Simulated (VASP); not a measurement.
## Rb2Te (Fm-3m): band edges, masses and strain

Aim: the gap of Rb2Te, the masses at its band edges and their response to strain. The start is a computed cell from the Materials Project.

Calculated with VASP 6.6.1; LDA; plane waves and PAW (Rb_sv, Te), in the first sound run; inputs show where later runs differ.

Most raw output is cut from this account.

## (1) The structure

The structure is cubic, space group Fm-3m (No. 225). Conventional cell: a = 8.562 Å, b = 8.562 Å, c = 8.562 Å, α = 90.00°, β = 90.00°, γ = 90.00°. Nearest to Rb lie 4 Te at 3.71 Å. Nearest to Te lie 8 Rb at 3.71 Å. Farther neighbours and most contacts between anions are not listed.

As a file:

```cif
data_structure
_symmetry_space_group_name_H-M 'P 1'
_symmetry_Int_Tables_number 1
_cell_length_a 6.0544
_cell_length_b 6.0544
_cell_length_c 6.0544
_cell_angle_alpha 60.000
_cell_angle_beta 60.000
_cell_angle_gamma 60.000
_cell_volume 156.93
loop_
_atom_site_label
_atom_site_type_symbol
_atom_site_fract_x
_atom_site_fract_y
_atom_site_fract_z
_atom_site_occupancy
Rb1 Rb 0.25000 0.25000 0.25000 1
Rb2 Rb 0.75000 0.75000 0.75000 1
Te3 Te 0.00000 0.00000 0.00000 1
```

## (2) Relaxation of the atoms

The cell is kept as given; the atoms are relaxed first, so that no residual force shifts the band edges.

INCAR reads:

```
SYSTEM = Rb2Te
PREC = Accurate
ENCUT = 400
EDIFF = 1E-06
NELM = 100
ISMEAR = 0
SIGMA = 0.02
LREAL = .FALSE.
ALGO = Normal
GGA = CA
NBANDS = 18
LORBIT = 11
LWAVE = .FALSE.
LCHARG = .FALSE.
KPAR = 4
IBRION = 2
NSW = 40
ISIF = 2
EDIFFG = -0.005
```

POSCAR reads:

```
Rb2Te
1.0
    0.0000000000      4.2811040000      4.2811040000
    4.2811040000      0.0000000000      4.2811040000
    4.2811040000      4.2811040000      0.0000000000
Rb Te
2 1
Direct
    0.2500000000      0.2500000000      0.2500000000
    0.7500000000      0.7500000000      0.7500000000
    0.0000000000      0.0000000000      0.0000000000
```

KPOINTS reads:

```
Automatic mesh
0
Gamma
6 6 6
0 0 0
```

Potentials, in the order of the species: Rb_sv and Te (LDA family, release 64).

On the command line:

```bash
$ mpirun -np 4 vasp_std
```

Elapsed: 5 s, on 4 MPI ranks of Intel Xeon 6975P-C (Granite Rapids), shared host; peak memory 0.79 GiB.

The gap is read on the k-mesh alone, so it is an upper bound where the band edges lie off the mesh. The run keeps the 48 symmetry operations of its start, so it cannot find a distortion of lower symmetry.

The forces vanish from the start, and no atom moves.

This step gave:

```yaml
scf_cycles: 15
electrons: 24
bands: 18
irreducible_k_points: 16
symmetry_operations: 48
free_energy_toten: -8.916 eV
fermi_energy: -0.1633 eV
pressure: -1.234 GPa
metallic: no
valence_top_at_k: 0.5, 0.5, 0
conduction_bottom_at_k: 0, 0, 0
least_direct_gap_at_k: 0, 0, 0
gap_on_the_k_mesh: 1.662 eV
least_direct_gap_on_the_k_mesh: 1.867 eV
```

## (3) Bands on a dense mesh

A dense even mesh and a path are solved together, since either alone can miss a band edge.

INCAR: that of step 2 with these lines changed.

```diff
@@ -10,3 +10,3 @@
 GGA = CA
-NBANDS = 18
+NBANDS = 25
 LORBIT = 11
@@ -15,5 +15,2 @@
 KPAR = 4
-IBRION = 2
-NSW = 40
 ISIF = 2
-EDIFFG = -0.005
```

POSCAR is that of step 2.

KPOINTS reads:

```
Automatic mesh
0
Gamma
8 8 8
0 0 0
```

KPOINTS_OPT reads:

```
Line mode
24
Line-mode
Reciprocal
  0.00000000   0.00000000   0.00000000 GAMMA
  0.50000000   0.00000000   0.50000000 X

  0.50000000   0.00000000   0.50000000 X
  0.50000000   0.25000000   0.75000000 W

  0.50000000   0.25000000   0.75000000 W
  0.37500000   0.37500000   0.75000000 K

  0.37500000   0.37500000   0.75000000 K
  0.00000000   0.00000000   0.00000000 GAMMA

  0.00000000   0.00000000   0.00000000 GAMMA
  0.50000000   0.50000000   0.50000000 L

  0.50000000   0.50000000   0.50000000 L
  0.62500000   0.25000000   0.62500000 U

  0.62500000   0.25000000   0.62500000 U
  0.50000000   0.25000000   0.75000000 W

  0.50000000   0.25000000   0.75000000 W
  0.50000000   0.50000000   0.50000000 L

  0.50000000   0.50000000   0.50000000 L
  0.37500000   0.37500000   0.75000000 K

  0.62500000   0.25000000   0.62500000 U
  0.50000000   0.00000000   0.50000000 X
```

On the command line:

```bash
$ mpirun -np 4 vasp_std
```

The job ended after 50 s (4 MPI ranks; peak memory 1.1 GiB; 3.3 min of CPU time).

This step gave:

* bands: 25
* irreducible k-points: 29
* Fermi energy: -0.1222 eV
* least gap on mesh and path: 1.662 eV
* least direct gap on mesh and path: 1.868 eV

The electronic bands at the labelled points (eV, zero at the valence-band top; v1 is the highest filled band, c1 the lowest empty one):

| point | v4 | v3 | v2 | v1 | c1 | c2 | c3 | c4 |
| --- | --- | --- | --- | --- | --- | --- | --- | --- |
| Γ | -8.60 | -0.21 | -0.21 | -0.21 | 1.66 | 4.24 | 4.24 | 6.20 |
| 0.48 of the way | -8.47 | -0.60 | -0.11 | -0.11 | 2.86 | 3.86 | 4.58 | 4.89 |
| X | -8.36 | -0.80 | 0.00 | 0.00 | 2.84 | 3.77 | 5.18 | 5.42 |
| 0.48 of the way | -8.36 | -0.70 | -0.12 | 0.00 | 2.91 | 3.92 | 4.98 | 5.40 |
| W | -8.36 | -0.42 | -0.42 | -0.01 | 3.01 | 4.38 | 4.38 | 5.26 |
| 0.48 of the way | -8.36 | -0.55 | -0.29 | -0.01 | 3.01 | 4.14 | 4.68 | 5.26 |
| K | -8.36 | -0.60 | -0.22 | -0.02 | 3.02 | 4.02 | 4.97 | 5.27 |
| 0.48 of the way | -8.45 | -0.53 | -0.17 | -0.12 | 3.05 | 4.14 | 4.36 | 5.14 |
| Γ | -8.60 | -0.21 | -0.21 | -0.21 | 1.66 | 4.24 | 4.24 | 6.20 |
| 0.48 of the way | -8.50 | -0.49 | -0.15 | -0.15 | 2.57 | 4.33 | 4.33 | 5.19 |
| L | -8.40 | -0.62 | -0.08 | -0.08 | 3.55 | 3.94 | 4.54 | 4.54 |
| 0.48 of the way | -8.38 | -0.55 | -0.21 | -0.06 | 3.44 | 3.89 | 4.72 | 4.72 |
| U | -8.36 | -0.60 | -0.22 | -0.02 | 3.02 | 4.02 | 4.97 | 5.27 |
| 0.52 of the way | -8.36 | -0.55 | -0.29 | -0.01 | 3.01 | 4.14 | 4.68 | 5.26 |
| W | -8.36 | -0.42 | -0.42 | -0.01 | 3.01 | 4.38 | 4.38 | 5.26 |
| 0.52 of the way | -8.38 | -0.53 | -0.25 | -0.05 | 3.36 | 3.99 | 4.66 | 4.78 |
| L | -8.40 | -0.62 | -0.08 | -0.08 | 3.55 | 3.94 | 4.54 | 4.54 |
| 0.48 of the way | -8.38 | -0.55 | -0.21 | -0.06 | 3.44 | 3.89 | 4.72 | 4.72 |
| K | -8.36 | -0.60 | -0.22 | -0.02 | 3.02 | 4.02 | 4.97 | 5.27 |
| jump to U | -8.36 | -0.60 | -0.22 | -0.02 | 3.02 | 4.02 | 4.97 | 5.27 |
| 0.48 of the way | -8.36 | -0.74 | -0.07 | -0.01 | 2.89 | 3.85 | 5.21 | 5.23 |
| X | -8.36 | -0.80 | 0.00 | 0.00 | 2.84 | 3.77 | 5.18 | 5.42 |

Of the projections kept (Rb, Te), the largest for each band there; the rest of the weight can lie on other orbitals:

| point | v4 | v3 | v2 | v1 | c1 | c2 | c3 | c4 |
| --- | --- | --- | --- | --- | --- | --- | --- | --- |
| Γ | Te 0.99 | Te 0.93 | Te 0.93 | Te 0.93 | Te 0.52 | Rb 0.90 | Rb 0.90 | Rb 0.62 |
| X | Te 0.89 | Te 0.90 | Te 0.91 | Te 0.91 | Rb 0.90 | Rb 0.88 | Rb 1.00 | Te 0.71 |
| W | Te 0.89 | Te 0.90 | Te 0.90 | Te 0.90 | Rb 0.82 | Rb 0.63 | Rb 0.63 | Rb 0.85 |
| K | Te 0.89 | Te 0.90 | Te 0.89 | Te 0.91 | Rb 0.80 | Rb 0.71 | Te 0.56 | Rb 0.86 |
| Γ | Te 0.99 | Te 0.93 | Te 0.93 | Te 0.93 | Te 0.52 | Rb 0.90 | Rb 0.90 | Rb 0.62 |
| L | Te 0.90 | Te 0.87 | Te 0.92 | Te 0.92 | Rb 0.67 | Te 0.62 | Rb 0.87 | Rb 0.87 |

At this level the gap is 1.66 eV.

The path shows an indirect gap of 1.66 eV (valence top at X, conduction bottom at Γ). The least direct gap is 1.87 eV.

## (4) Effective masses

Masses follow from the curvature at each edge; two step lengths test the parabola and the numerical noise.

INCAR reads:

```
SYSTEM = Rb2Te
PREC = Accurate
ENCUT = 400
EDIFF = 1E-08
NELM = 100
ISMEAR = 0
SIGMA = 0.02
LREAL = .FALSE.
ALGO = Normal
GGA = CA
NBANDS = 18
LORBIT = 11
LWAVE = .FALSE.
LCHARG = .FALSE.
KPAR = 4
```

POSCAR is that of step 3.

KPOINTS reads:

```
Automatic mesh
0
Gamma
6 6 6
0 0 0
```

KPOINTS_OPT reads:

```
points round the band edges
26
Reciprocal
  0.5000000000   0.5000000000   0.0000000000 1
  0.0000000000   0.0000000000   0.0000000000 1
  0.5000000000   0.4945491291  -0.0054508709 1
  0.5000000000   0.5054508709   0.0054508709 1
  0.4945491291   0.5000000000  -0.0054508709 1
  0.5054508709   0.5000000000   0.0054508709 1
  0.4945491291   0.4945491291   0.0000000000 1
  0.5054508709   0.5054508709   0.0000000000 1
  0.5000000000   0.4795592341  -0.0204407659 1
  0.5000000000   0.5204407659   0.0204407659 1
  0.4795592341   0.5000000000  -0.0204407659 1
  0.5204407659   0.5000000000   0.0204407659 1
  0.4795592341   0.4795592341   0.0000000000 1
  0.5204407659   0.5204407659   0.0000000000 1
 -0.0000000000  -0.0054508709  -0.0054508709 1
  0.0000000000   0.0054508709   0.0054508709 1
 -0.0054508709   0.0000000000  -0.0054508709 1
  0.0054508709   0.0000000000   0.0054508709 1
 -0.0054508709  -0.0054508709   0.0000000000 1
  0.0054508709   0.0054508709   0.0000000000 1
 -0.0000000000  -0.0204407659  -0.0204407659 1
  0.0000000000   0.0204407659   0.0204407659 1
 -0.0204407659   0.0000000000  -0.0204407659 1
  0.0204407659   0.0000000000   0.0204407659 1
 -0.0204407659  -0.0204407659   0.0000000000 1
  0.0204407659   0.0204407659   0.0000000000 1
```

On the command line:

```bash
$ mpirun -np 4 vasp_std
```

It took 9.6 s on 4 MPI ranks; peak memory 0.85 GiB.

Numbers from this step:

* SCF cycles: 17
* bands: 18
* irreducible k-points: 16
* Fermi energy: -0.1633 eV

Central differences; holes have negative curvature. Effective masses along the Cartesian axes:

| edge | band from the gap | direction | step (Å⁻¹) | mass (electron masses) |
| --- | --- | --- | --- | --- |
| VBM | -1 | x | 0.008 | -20.88 |
| VBM | -2 | x | 0.008 | -0.9126 |
| VBM | -1 | y | 0.008 | -20.88 |
| VBM | -2 | y | 0.008 | -0.9126 |
| VBM | -1 | z | 0.008 | -4.306 |
| VBM | -2 | z | 0.008 | -4.306 |
| VBM | -1 | x | 0.03 | -21 |
| VBM | -2 | x | 0.03 | -0.9144 |
| VBM | -1 | y | 0.03 | -21 |
| VBM | -2 | y | 0.03 | -0.9144 |
| VBM | -1 | z | 0.03 | -4.308 |
| VBM | -2 | z | 0.03 | -4.308 |
| CBM | 1 | x | 0.008 | 0.2797 |
| CBM | 1 | y | 0.008 | 0.2797 |
| CBM | 1 | z | 0.008 | 0.2797 |
| CBM | 1 | x | 0.03 | 0.2809 |
| CBM | 1 | y | 0.03 | 0.2809 |
| CBM | 1 | z | 0.03 | 0.2809 |

The run ends at a pressure of -1.23 GPa.

## (5) Bands with spin-orbit coupling

This step: LDA, spin-orbit coupling; plane waves and PAW (Rb_sv, Te) (VASP 6.6.1).

Spin-orbit coupling can split and shift the band edges, more so for heavy elements, so the bands are solved again with spinors.

INCAR reads:

```
SYSTEM = Rb2Te
PREC = Accurate
ENCUT = 400
EDIFF = 1E-06
NELM = 100
ISMEAR = 0
SIGMA = 0.02
LREAL = .FALSE.
ALGO = Normal
GGA = CA
LNONCOLLINEAR = .TRUE.
MAGMOM = 0 0 0 0 0 0 0 0 0
NBANDS = 36
GGA_COMPAT = .FALSE.
LASPH = .TRUE.
LSORBIT = .TRUE.
LORBIT = 11
LWAVE = .FALSE.
LCHARG = .FALSE.
KPAR = 4
ISIF = 2
```

POSCAR is that of step 4.

KPOINTS is that of step 4.

KPOINTS_OPT reads:

```
Line mode
16
Line-mode
Reciprocal
  0.00000000   0.00000000   0.00000000 GAMMA
  0.50000000   0.00000000   0.50000000 X

  0.50000000   0.00000000   0.50000000 X
  0.50000000   0.25000000   0.75000000 W

  0.50000000   0.25000000   0.75000000 W
  0.37500000   0.37500000   0.75000000 K

  0.37500000   0.37500000   0.75000000 K
  0.00000000   0.00000000   0.00000000 GAMMA

  0.00000000   0.00000000   0.00000000 GAMMA
  0.50000000   0.50000000   0.50000000 L

  0.50000000   0.50000000   0.50000000 L
  0.62500000   0.25000000   0.62500000 U

  0.62500000   0.25000000   0.62500000 U
  0.50000000   0.25000000   0.75000000 W

  0.50000000   0.25000000   0.75000000 W
  0.50000000   0.50000000   0.50000000 L

  0.50000000   0.50000000   0.50000000 L
  0.37500000   0.37500000   0.75000000 K

  0.62500000   0.25000000   0.62500000 U
  0.50000000   0.00000000   0.50000000 X
```

On the command line:

```bash
$ mpirun -np 4 vasp_ncl
```

The job ended after 2.3 min (4 MPI ranks; peak memory 1.9 GiB; 9.3 min of CPU time).

LASPH is on here and off in scalar runs of this session, so a comparison with those holds both changes.

Numbers from this step:

```
SCF cycles                        : 15
bands                             : 36
free energy (TOTEN)               : -9.074 eV
Fermi energy                      : -0.0141 eV
pressure                          : -1.224 GPa
least gap on mesh and path        : 1.475 eV
least direct gap on mesh and path : 1.673 eV
valence top at k                  : 0.5, 0, 0.5
```

The spin moment in the PAW sphere vanishes on all atoms.

On-site spin-orbit energy by atom:

| atom | on-site spin-orbit energy (eV) |
| --- | --- |
| Rb1 | -0.058 |
| Rb2 | -0.058 |
| Te3 | -0.203 |

Electronic bands along the path, in eV, zero at the valence-band top; v1 is the highest filled band, c1 the lowest empty one:

| point | v4 | v3 | v2 | v1 | c1 | c2 | c3 | c4 |
| --- | --- | --- | --- | --- | --- | --- | --- | --- |
| Γ | -0.20 | -0.20 | -0.20 | -0.20 | 1.48 | 1.48 | 4.05 | 4.05 |
| 0.53 of the way | -0.36 | -0.36 | -0.09 | -0.09 | 2.83 | 2.83 | 3.64 | 3.64 |
| X | -0.31 | -0.31 | 0.00 | 0.00 | 2.65 | 2.65 | 3.58 | 3.58 |
| 0.47 of the way | -0.35 | -0.35 | -0.05 | -0.05 | 2.72 | 2.72 | 3.73 | 3.73 |
| W | -0.44 | -0.44 | -0.11 | -0.11 | 2.82 | 2.82 | 4.15 | 4.15 |
| 0.53 of the way | -0.41 | -0.41 | -0.10 | -0.10 | 2.83 | 2.83 | 3.92 | 3.92 |
| K | -0.39 | -0.39 | -0.09 | -0.09 | 2.83 | 2.83 | 3.83 | 3.83 |
| 0.53 of the way | -0.37 | -0.37 | -0.14 | -0.14 | 2.68 | 2.68 | 4.02 | 4.02 |
| Γ | -0.20 | -0.20 | -0.20 | -0.20 | 1.48 | 1.48 | 4.05 | 4.05 |
| 0.47 of the way | -0.36 | -0.36 | -0.14 | -0.14 | 2.35 | 2.35 | 4.13 | 4.13 |
| L | -0.37 | -0.37 | -0.06 | -0.06 | 3.37 | 3.37 | 3.76 | 3.76 |
| 0.47 of the way | -0.39 | -0.39 | -0.11 | -0.11 | 3.27 | 3.27 | 3.69 | 3.69 |
| U | -0.39 | -0.39 | -0.09 | -0.09 | 2.83 | 2.83 | 3.83 | 3.83 |
| 0.47 of the way | -0.41 | -0.41 | -0.10 | -0.10 | 2.83 | 2.83 | 3.92 | 3.92 |
| W | -0.44 | -0.44 | -0.11 | -0.11 | 2.82 | 2.82 | 4.15 | 4.15 |
| 0.47 of the way | -0.41 | -0.41 | -0.12 | -0.12 | 3.11 | 3.11 | 3.88 | 3.88 |
| L | -0.37 | -0.37 | -0.06 | -0.06 | 3.37 | 3.37 | 3.76 | 3.76 |
| 0.47 of the way | -0.39 | -0.39 | -0.11 | -0.11 | 3.27 | 3.27 | 3.69 | 3.69 |
| K | -0.39 | -0.39 | -0.09 | -0.09 | 2.83 | 2.83 | 3.83 | 3.83 |
| jump to U | -0.39 | -0.39 | -0.09 | -0.09 | 2.83 | 2.83 | 3.83 | 3.83 |
| 0.47 of the way | -0.33 | -0.33 | -0.04 | -0.04 | 2.70 | 2.70 | 3.67 | 3.67 |
| X | -0.31 | -0.31 | 0.00 | 0.00 | 2.65 | 2.65 | 3.58 | 3.58 |

Of the projections kept (Rb, Te), the largest for each band there; the rest of the weight can lie on other orbitals:

| point | v4 | v3 | v2 | v1 | c1 | c2 | c3 | c4 |
| --- | --- | --- | --- | --- | --- | --- | --- | --- |
| Γ | Te 0.92 | Te 0.92 | Te 0.92 | Te 0.92 | Te 0.52 | Te 0.52 | Rb 0.90 | Rb 0.90 |
| X | Te 0.90 | Te 0.90 | Te 0.90 | Te 0.90 | Rb 0.90 | Rb 0.90 | Rb 0.88 | Rb 0.88 |
| W | Te 0.89 | Te 0.89 | Te 0.90 | Te 0.90 | Rb 0.82 | Rb 0.82 | Rb 0.63 | Rb 0.63 |
| K | Te 0.89 | Te 0.89 | Te 0.90 | Te 0.90 | Rb 0.80 | Rb 0.80 | Rb 0.71 | Rb 0.71 |
| Γ | Te 0.92 | Te 0.92 | Te 0.92 | Te 0.92 | Te 0.52 | Te 0.52 | Rb 0.90 | Rb 0.90 |
| L | Te 0.91 | Te 0.91 | Te 0.91 | Te 0.91 | Rb 0.67 | Rb 0.67 | Te 0.62 | Te 0.62 |

## (6) Effective masses with spin-orbit coupling

The masses are taken again with the coupling, at the edges of the step before.

INCAR: that of step 5 with these lines changed.

```diff
@@ -3,3 +3,3 @@
 ENCUT = 400
-EDIFF = 1E-06
+EDIFF = 1E-08
 NELM = 100
@@ -20,2 +20 @@
 KPAR = 4
-ISIF = 2
```

POSCAR is that of step 5.

KPOINTS is that of step 5.

KPOINTS_OPT reads:

```
points round the band edges
26
Reciprocal
  0.5000000000   0.0000000000   0.5000000000 1
  0.0000000000   0.0000000000   0.0000000000 1
  0.5000000000  -0.0054508709   0.4945491291 1
  0.5000000000   0.0054508709   0.5054508709 1
  0.4945491291   0.0000000000   0.4945491291 1
  0.5054508709   0.0000000000   0.5054508709 1
  0.4945491291  -0.0054508709   0.5000000000 1
  0.5054508709   0.0054508709   0.5000000000 1
  0.5000000000  -0.0204407659   0.4795592341 1
  0.5000000000   0.0204407659   0.5204407659 1
  0.4795592341   0.0000000000   0.4795592341 1
  0.5204407659   0.0000000000   0.5204407659 1
  0.4795592341  -0.0204407659   0.5000000000 1
  0.5204407659   0.0204407659   0.5000000000 1
 -0.0000000000  -0.0054508709  -0.0054508709 1
  0.0000000000   0.0054508709   0.0054508709 1
 -0.0054508709   0.0000000000  -0.0054508709 1
  0.0054508709   0.0000000000   0.0054508709 1
 -0.0054508709  -0.0054508709   0.0000000000 1
  0.0054508709   0.0054508709   0.0000000000 1
 -0.0000000000  -0.0204407659  -0.0204407659 1
  0.0000000000   0.0204407659   0.0204407659 1
 -0.0204407659   0.0000000000  -0.0204407659 1
  0.0204407659   0.0000000000   0.0204407659 1
 -0.0204407659  -0.0204407659   0.0000000000 1
  0.0204407659   0.0204407659   0.0000000000 1
```

On the command line:

```bash
$ mpirun -np 4 vasp_ncl
```

Run time: 54 s. Hardware: 4 MPI ranks; peak memory 1.8 GiB.

This step gave:

```yaml
scf_cycles: 18
fermi_energy: -0.0265 eV
pressure: -1.221 GPa
```

The spin moment in the PAW sphere vanishes on all atoms.

On-site spin-orbit energy by atom:

| atom | on-site spin-orbit energy (eV) |
| --- | --- |
| Rb1 | -0.058 |
| Rb2 | -0.058 |
| Te3 | -0.203 |

Central differences; holes have negative curvature. Effective masses along the Cartesian axes:

| edge | band from the gap | direction | step (Å⁻¹) | mass (electron masses) |
| --- | --- | --- | --- | --- |
| VBM | -1 | x | 0.008 | -1.637 |
| VBM | -2 | x | 0.008 | -1.637 |
| VBM | -1 | y | 0.008 | -4.508 |
| VBM | -2 | y | 0.008 | -4.508 |
| VBM | -1 | z | 0.008 | -1.637 |
| VBM | -2 | z | 0.008 | -1.637 |
| VBM | -1 | x | 0.03 | -1.648 |
| VBM | -2 | x | 0.03 | -1.648 |
| VBM | -1 | y | 0.03 | -4.511 |
| VBM | -2 | y | 0.03 | -4.511 |
| VBM | -1 | z | 0.03 | -1.648 |
| VBM | -2 | z | 0.03 | -1.648 |
| CBM | 1 | x | 0.008 | 0.2764 |
| CBM | 2 | x | 0.008 | 0.2764 |
| CBM | 1 | y | 0.008 | 0.2764 |
| CBM | 2 | y | 0.008 | 0.2764 |
| CBM | 1 | z | 0.008 | 0.2764 |
| CBM | 2 | z | 0.008 | 0.2764 |
| CBM | 1 | x | 0.03 | 0.2776 |
| CBM | 2 | x | 0.03 | 0.2776 |
| CBM | 1 | y | 0.03 | 0.2776 |
| CBM | 2 | y | 0.03 | 0.2776 |
| CBM | 1 | z | 0.03 | 0.2776 |
| CBM | 2 | z | 0.03 | 0.2776 |

## (7) Dielectric tensor, Born charges and zone-centre modes

This step: LDA; plane waves and PAW (Rb_sv, Te) (VASP 6.6.1).

Perturbation theory gives the screening, the Born charges and the zone-centre modes; it wants a tight threshold.

INCAR reads:

```
SYSTEM = Rb2Te
PREC = Accurate
ENCUT = 400
EDIFF = 1E-08
NELM = 100
ISMEAR = 0
SIGMA = 0.02
LREAL = .FALSE.
ALGO = Normal
GGA = CA
NBANDS = 18
LORBIT = 11
LWAVE = .FALSE.
LCHARG = .FALSE.
KPAR = 4
IBRION = 8
LEPSILON = .TRUE.
```

POSCAR is that of step 6.

KPOINTS reads:

```
Automatic mesh
0
Gamma
8 8 8
0 0 0
```

On the command line:

```bash
$ mpirun -np 4 vasp_std
```

The job ended after 3.4 min (4 MPI ranks; peak memory 2.2 GiB; 13 min of CPU time).

Energies printed during the response cycles are not total energies of the cell. The dielectric response converges more slowly with the mesh than energies do, so tensor and charges may still move on a finer one.

This step gave:

```
bands                     : 18
irreducible k-points      : 29
pressure of the cell      : -1.234 GPa
largest force of the cell : 0 eV/Å
Fermi energy              : -0.1646 eV
valence top at k          : 0.5, 0.5, 0
```

Electronic dielectric tensor with local fields:

```
3.57 0.00 0.00
0.00 3.57 0.00
0.00 0.00 3.57
```

Ionic part of the static dielectric tensor:

```
3.07 0.00 0.00
0.00 3.07 0.00
0.00 0.00 3.07
```

Born effective charge (e), principal values of the symmetric part by kind of site:

| atom | atoms with these values | low | middle | high | mean |
| --- | --- | --- | --- | --- | --- |
| Rb1 | 2 | 0.98 | 0.98 | 0.98 | 0.98 |
| Te3 | 1 | -1.96 | -1.96 | -1.96 | -1.96 |

In full for Te3:

```
-1.96  0.00  0.00
 0.00 -1.96  0.00
 0.00  0.00 -1.96
```

Infrared lines, with heights relative to the strongest:

| position (cm⁻¹) | lines merged | squared mode dipole, relative |
| --- | --- | --- |
| 65 | 3 | 0.0 |
| 73 | 3 | 100 |

Transverse limit, no LO-TO splitting. The modes at Γ (shares of kinetic energy by element, %):

| mode | frequency (cm⁻¹) | symmetry | IR | Rb % | Te % |
| --- | --- | --- | --- | --- | --- |
| 1 | -0.1 | acoustic | 4.5e-8 | 57 | 43 |
| 2 | -0.1 | acoustic | 4.5e-8 | 57 | 43 |
| 3 | -0.1 | acoustic | 4.5e-8 | 57 | 43 |
| 4 | 65.3 | T2g | 0 | 100 | 0 |
| 5 | 65.3 | T2g | 0 | 100 | 0 |
| 6 | 65.3 | T2g | 0 | 100 | 0 |
| 7 | 73.1 | T1u | 0.052 | 43 | 57 |
| 8 | 73.1 | T1u | 0.052 | 43 | 57 |
| 9 | 73.1 | T1u | 0.052 | 43 | 57 |

Displacements in mode 4 (65.3 cm⁻¹), the largest set to 1:
```
Rb1 -0.27  0.33  1.00
Rb2  0.27 -0.33 -1.00
Te3  0.00  0.00  0.00
```

Displacements in mode 8 (73.1 cm⁻¹), the largest set to 1:
```
Rb1  0.21 -0.32 -0.75
Rb2  0.21 -0.32 -0.75
Te3 -0.29  0.43  1.00
```

(Part 1 of 3 ends here.)

[Lines on the potential files, build, host, timing and source positions are cut from VASP's logs without a mark.]

[Logs are printed without paths, hosts, clocks, repeated set-up lines and the standing remarks that a program may print on its own settings, such as how far it seeks lower states.]

[Hosts, paths, dates, database ids (printed as entryN), source tags and the programs' standing remarks are cut or masked in the printed files.]

[In band tables of VASP the shares of atoms and orbitals are scaled to a sum of 1 inside the atoms' spheres.]
